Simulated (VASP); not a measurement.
# BaAlGe (P-6m2) in VASP: single point with r2SCAN

Aim: the single point of BaAlGe with r2SCAN.

Program: VASP 6.6.1. These are calculated values, not measurements. Logs are shortened: lines on timing, memory, paths and dates and some standing lists are left out, and cuts for length are marked.

## Step 1: The cell of the first run

The structure is hexagonal, space group P-6m2 (No. 187). The conventional cell has a = 4.353 Å, b = 4.353 Å, c = 5.228 Å, α = 90.00°, β = 90.00°, γ = 120.00°. Ba (site symmetry -6m2) has 6 Al at 3.63 Å and 6 Ge at 3.63 Å and 6 Ba at 4.35 Å within 4.8 Å. Within 3.3 Å of Al (site symmetry -6m2) lie 3 Ge at 2.51 Å. Ge (site symmetry -6m2) has 3 Al at 2.51 Å within 3.3 Å.

## Step 2: Single point, r2SCAN

POSCAR

```
BaAlGe
1.0
    4.3526170000      0.0000000000      0.0000000000
   -2.1763080000      3.7694770000      0.0000000000
    0.0000000000      0.0000000000      5.2277670000
Ba Al Ge
1 1 1
Direct
    0.0000000000      0.0000000000      0.0000000000
    0.6666666667      0.3333333333      0.5000000000
    0.3333333333      0.6666666667      0.5000000000
```

INCAR.step1

```
PREC     = Accurate       # precision mode
ENCUT    = 520            # plane-wave cutoff, eV
ISMEAR   = -1             # smearing method
SIGMA    = 0.15           # smearing width, eV
LREAL    = False          # projectors in reciprocal space
LASPH    = True           # aspherical terms in the spheres
NELM     = 60             # most SCF steps
NBANDS   = 20             # bands
GGA      = PE             # functional
ALGO     = Normal         # electronic algorithm
EDIFF    = 1E-4           # SCF threshold, eV
LWAVE    = True           # write WAVECAR
LCHARG   = False          # write CHGCAR
```

INCAR.step2

```
PREC     = Accurate       # precision mode
ENCUT    = 520            # plane-wave cutoff, eV
EDIFF    = 1E-6           # SCF threshold, eV
ISMEAR   = -1             # smearing method
SIGMA    = 0.15           # smearing width, eV
LREAL    = False          # projectors in reciprocal space
LASPH    = True           # aspherical terms in the spheres
NELM     = 60             # most SCF steps
ALGO     = Normal         # electronic algorithm
ISIF     = 2              # what is computed and relaxed
LWAVE    = False          # write WAVECAR
LCHARG   = False          # write CHGCAR
METAGGA  = R2SCAN         # meta-GGA
LMIXTAU  = True         
NBANDS   = 20             # bands
ISTART   = 1
```

KPOINTS

```
regular mesh
0
Gamma
  6 6 5
```

Potentials or basis: VASP PAW PBE potentials, release 64 (Ba_sv, Al, Ge_d).

Started as:

```bash
$ cat potpaw_PBE.64/Ba_sv/POTCAR potpaw_PBE.64/Al/POTCAR potpaw_PBE.64/Ge_d/POTCAR > POTCAR
$ cp INCAR.step1 INCAR
$ mpirun -np 1 vasp_std > vasp.out
$ cp INCAR.step2 INCAR
$ mpirun -np 1 vasp_std > vasp.out
```

OUTCAR:

```text
PREC = Accurate
   ENCUT = 520
   EDIFF = 1E-6
   ISMEAR = -1
   LREAL = False
   LASPH = True
   NELM = 60
   ISIF = 2
   METAGGA = R2SCAN
   ISTART = 1

 ion  position               nearest neighbor table
   1  0.000  0.000  0.000-   2 3.63   3 3.63   2 3.63   3 3.63   3 3.63   3 3.63   2 3.63   2 3.63
                             2 3.63   2 3.63   3 3.63   3 3.63
   2  0.667  0.333  0.500-   3 2.51   3 2.51   3 2.51   1 3.63   1 3.63   1 3.63   1 3.63   1 3.63
                             1 3.63
   3  0.333  0.667  0.500-   2 2.51   2 2.51   2 2.51   1 3.63   1 3.63   1 3.63   1 3.63   1 3.63
                             1 3.63

  LATTYP: Found a hexagonal cell.
 ALAT       =     4.3526170000
 C/A-ratio  =     1.2010629467

  Lattice vectors:

 A1 = (   4.3526170000,   0.0000000000,   0.0000000000)
 A2 = (  -2.1763080000,   3.7694770000,   0.0000000000)
 A3 = (   0.0000000000,   0.0000000000,   5.2277670000)

Analysis of symmetry for initial positions (statically):
=====================================================================
 Subroutine PRICEL returns:
 Original cell was already a primitive cell.

 Routine SETGRP: Setting up the symmetry group for a
 hexagonal supercell.

 Subroutine GETGRP returns: Found 12 space group operations
 (whereof 12 operations were pure point group operations)
 out of a pool of 24 trial point group operations.

The static configuration has the point symmetry D_3h.

Analysis of symmetry for dynamics (positions and initial velocities):
=====================================================================
 Subroutine PRICEL returns:
 Original cell was already a primitive cell.

 Routine SETGRP: Setting up the symmetry group for a
 hexagonal supercell.

 Subroutine GETGRP returns: Found 12 space group operations
 (whereof 12 operations were pure point group operations)
 out of a pool of 24 trial point group operations.

The dynamic configuration has the point symmetry D_3h.

 Subroutine INISYM returns: Found 12 space group operations
 (whereof 12 operations are pure point group operations),
 and found     1 'primitive' translations

----------------------------------------------------------------------------------------

                                     Primitive cell

  volume of cell :      85.7724

  direct lattice vectors                    reciprocal lattice vectors
     4.352617000  0.000000000  0.000000000     0.229746840  0.132644366  0.000000000
    -2.176308000  3.769477000  0.000000000     0.000000000  0.265288792  0.000000000
     0.000000000  0.000000000  5.227767000     0.000000000  0.000000000  0.191286260

  length of vectors
     4.352617000  4.352616841  5.227767000     0.265288782  0.265288792  0.191286260

  position of ions in fractional coordinates (direct lattice)
     0.000000000  0.000000000  0.000000000
     0.666666667  0.333333333  0.500000000
     0.333333333  0.666666667  0.500000000

  ion indices of the primitive-cell ions
   primitive index   ion index
                 1           1
                 2           2
                 3           3

----------------------------------------------------------------------------------------

 KPOINTS: regular mesh

Automatic generation of k-mesh.
 Grid dimensions read from file:
 generate k-points for:    6    6    5

 Generating k-lattice:

  Cartesian coordinates                     Fractional coordinates (reciprocal lattice)
     0.038291140  0.022107394  0.000000000     0.166666667 -0.000000000  0.000000000
     0.000000000  0.044214799  0.000000000     0.000000000  0.166666667  0.000000000
     0.000000000  0.000000000  0.038257252     0.000000000  0.000000000  0.200000000

  Length of vectors
     0.044214797  0.044214799  0.038257252

  Shift w.r.t. Gamma in fractional coordinates (k-lattice)
     0.000000000  0.000000000  0.000000000

 Subroutine IBZKPT returns following result:
 ===========================================

 Found     21 irreducible k-points:

 Following reciprocal coordinates:
            Coordinates               Weight
  0.000000  0.000000  0.000000      1.000000
  0.166667  0.000000  0.000000      6.000000
  0.333333  0.000000  0.000000      6.000000
  0.500000  0.000000  0.000000      3.000000
  0.166667  0.166667  0.000000      6.000000
  0.333333  0.166667  0.000000     12.000000
[... 13 lines left out ...]
  0.333333  0.166667  0.400000     24.000000
  0.333333  0.333333  0.400000      4.000000
   k-points           NKPTS =     21   k-points in BZ     NKDIM =     21   number of bands    NBANDS=     20
   number of dos      NEDOS =    301   number of ions     NIONS =      3
   total plane-waves  NPLWV =  40960
   dimension x,y,z NGX =    32 NGY =   32 NGZ =   40
   dimension x,y,z NGXF=    64 NGYF=   64 NGZF=   80
   ions per type =               1   1   1
   NGX,Y,Z   is equivalent  to a cutoff of  12.22, 12.22, 12.72 a.u.
   NGXF,Y,Z  is equivalent  to a cutoff of  24.44, 24.44, 25.44 a.u.
 SYSTEM =  unknown system
   PREC   = accura    normal or accurate (medium, high low for compatibility)
   ISTART =      1    job   : 0-new  1-cont  2-samecut
   ICHARG =      0    charge: 1-file 2-atom 10-const
   ISPIN  =      1    spin polarized calculation?
   LNONCOLLINEAR =      F non collinear calculations
   LSORBIT =      F    spin-orbit coupling
   LASPH  =      T    aspherical Exc in radial PAW
   ENCUT  =  520.0 eV  38.22 Ry    6.18 a.u.   8.09  8.09  9.72*2*pi/ulx,y,z
   NELM   =     60;   NELMIN=  2; NELMDL=  0     # of ELM steps
   EDIFF  = 0.1E-05   stopping-criterion for ELM
   LREAL  =      F    real-space projection
   EDIFFG = 0.1E-04   stopping-criterion for IOM
   NSW    =      0    number of steps for IOM
   IBRION =     -1    ionic relax: 0-MD 1-quasi-New 2-CG
   NFREE  =      0    steps in history (QN), initial steepest desc. (CG)
   ISIF   =      2    stress and relaxation
   ISYM   =      2    0-nonsym 1-usesym 2-fastsym
   POTIM  = 0.5000    time-step for ionic-motion
   TEBEG  =    0.0;   TEEND  =   0.0 temperature during run
   PSTRESS=    0.0 pullay stress
   NELECT =      27.0000    total number of electrons
   NUPDOWN=      -1.0000    fix difference up-down
   EMIN   =  10.00;   EMAX   =-10.00  energy-range for DOS
   EFERMI =   0.00;   METHOD = LEGACY
   ISMEAR =    -1;   SIGMA  =   0.15  broadening in eV -4-tet -1-fermi 0-gaus
   EFERMI_NEDOS =   21; number of points for ismear=-14 and -15
   IALGO  =     38    algorithm
   IMIX   =      4    mixing-type and parameters
     AMIX     =   0.40;   BMIX     =  1.00
     AMIX_MAG =   1.60;   BMIX_MAG =  1.00
  volume/ion in A,a.u.               =      28.59       192.94
  Fermi-wavevector in a.u.,A,eV,Ry     =   1.113645  2.104484 16.874020  1.240206
  Thomas-Fermi vector in A             =   2.250232
   LORBIT       =      0    0 simple, 1 ext, 2 COOP (PROOUT), +10 PAW based schemes
   METAGGA = R2SCAN    functional components
   LHFCALC =     F    Hartree Fock is set to
   AEXX    =    0.0000 exact exchange contribution
   IVDW    =     0    specifies the selected vdW correction
   LEPSILON=     F    determine dielectric tensor
   LRPA    =     F    only Hartree local field effects (RPA)
 non-spin polarized calculation
  energy-cutoff  :      520.00
  volume of cell :       85.77
 maximum number of plane-waves:      2324
   NGX = 17   NGY = 17   NGZ = 19

 number of electron      27.0000020 magnetization

 Free energy of the ion-electron system (eV)
  ---------------------------------------------------
  ext. energy  EPLUGINS =         0.00000000
  ---------------------------------------------------
  free energy    TOTEN  =       -48.76288005 eV

  energy without entropy =      -48.66407769  energy(sigma->0) =      -48.71347887

 E-fermi :   4.1448     XC(G=0):  -9.7624

 val. band max:        4.0568956163   @ k =   0.3333   0.0000   0.2000
 cond. band min:       4.2585011694   @ k =   0.1667   0.0000   0.0000
 fundamental gap:      0.2016055531
 Fermi energy:         4.1447792027

 k-point     1 :       0.0000    0.0000    0.0000
  band No.  band energies     occupation
      1     -24.8678      2.00000
      2     -20.7309      2.00000
      3     -20.7308      2.00000
      4     -20.7051      2.00000
      5     -20.6974      2.00000
      6     -20.6974      2.00000
[... 12 lines left out ...]
     19       8.2734      0.00000
     20       8.3184      0.00000

 k-point     2 :       0.1667    0.0000    0.0000
  band No.  band energies     occupation
      1     -24.8572      2.00000
      2     -20.7309      2.00000
      3     -20.7300      2.00000
      4     -20.7045      2.00000
      5     -20.6978      2.00000
      6     -20.6975      2.00000
[... 12 lines left out ...]
     19       7.9057      0.00000
     20       8.0519      0.00000

 k-point     3 :       0.3333    0.0000    0.0000
  band No.  band energies     occupation
      1     -24.8359      2.00000
      2     -20.7312      2.00000
      3     -20.7283      2.00000
      4     -20.7034      2.00000
      5     -20.6985      2.00000
      6     -20.6977      2.00000
[... 12 lines left out ...]
     19       8.6213      0.00000
     20       9.9591      0.00000

 k-point     4 :       0.5000    0.0000    0.0000
  band No.  band energies     occupation
      1     -24.8252      2.00000
      2     -20.7313      2.00000
      3     -20.7275      2.00000
      4     -20.7029      2.00000
      5     -20.6989      2.00000
      6     -20.6978      2.00000
[... 360 lines left out ...]
 k-point    20 :       0.3333    0.1667    0.4000
  band No.  band energies     occupation
      1     -24.8232      2.00000
      2     -20.7308      2.00000
      3     -20.7281      2.00000
      4     -20.7027      2.00000
      5     -20.6984      2.00000
      6     -20.6978      2.00000
[... 12 lines left out ...]
     19       9.2275      0.00000
     20       9.8942      0.00000

 k-point    21 :       0.3333    0.3333    0.4000
  band No.  band energies     occupation
      1     -24.8180      2.00000
      2     -20.7297      2.00000
      3     -20.7288      2.00000
      4     -20.7024      2.00000
      5     -20.6986      2.00000
      6     -20.6977      2.00000
[... 12 lines left out ...]
     19       9.0400      0.00000
     20       9.1456      0.00000

------------------------ aborting loop because EDIFF is reached ----------------------------------------

  FORCE on cell =-STRESS in cart. coord.  units (eV):
  Direction    XX          YY          ZZ          XY          YZ          ZX
  --------------------------------------------------------------------------------------
  -------------------------------------------------------------------------------------
  Total        0.0784616      0.0784616     -0.1241990      0.0000000      0.0000000     -0.0000000
  in kB        1.4656153      1.4656154     -2.3199625      0.0000002      0.0000000     -0.0000000
  external PRESSURE =       0.2037561 kB  Pullay stress =       0.0000000 kB

 VOLUME and BASIS-vectors are now :
 -----------------------------------------------------------------------------
  energy-cutoff  :      520.00
  volume of cell :       85.77
      direct lattice vectors                 reciprocal lattice vectors
     4.352617000  0.000000000  0.000000000     0.229746840  0.132644366  0.000000000
    -2.176308000  3.769477000  0.000000000     0.000000000  0.265288792  0.000000000
     0.000000000  0.000000000  5.227767000     0.000000000  0.000000000  0.191286260

 POSITION                                       TOTAL-FORCE (eV/Angst)
 -----------------------------------------------------------------------------------
      0.00000      0.00000      0.00000        -0.000000     -0.000000      0.000000
      2.17631      1.25649      2.61388         0.000000      0.000000      0.000000
      0.00000      2.51298      2.61388         0.000000     -0.000000      0.000000
 -----------------------------------------------------------------------------------
    total drift:                               -0.000005      0.000001     -0.000000

  FREE ENERGIE OF THE ION-ELECTRON SYSTEM (eV)
  ---------------------------------------------------
  free  energy   TOTEN  =       -48.7628800514 eV

  energy  without entropy=      -48.6640776909  energy(sigma->0) =      -48.71347887
```

Wall time 3 min (1 thread of Intel Xeon 8259CL, shared host); peak memory 0.23 GiB.

What came out:

```yaml
Free_energy: -48.7629 eV
Pressure: 0.0 GPa
```

Levels at points of the mesh, in eV from the Fermi level:
| k point | band 11 | band 12 | band 13 | band 14 | band 15 | band 16 | band 17 | band 18 |
| --- | --- | --- | --- | --- | --- | --- | --- | --- |
| (0.00, 0.00, 0.00) | -1.74 | -1.27 | -1.27 | -0.47 | 0.54 | 2.96 | 2.96 | 4.13 |
| (0.50, 0.00, 0.00) | -5.97 | -2.08 | -1.94 | -0.44 | 1.30 | 2.48 | 2.97 | 4.16 |

Caveat: the PAW data sets were made with another functional, which shifts forces and pressure a little; spin-orbit coupling is left out, which moves the levels of the heavy elements.
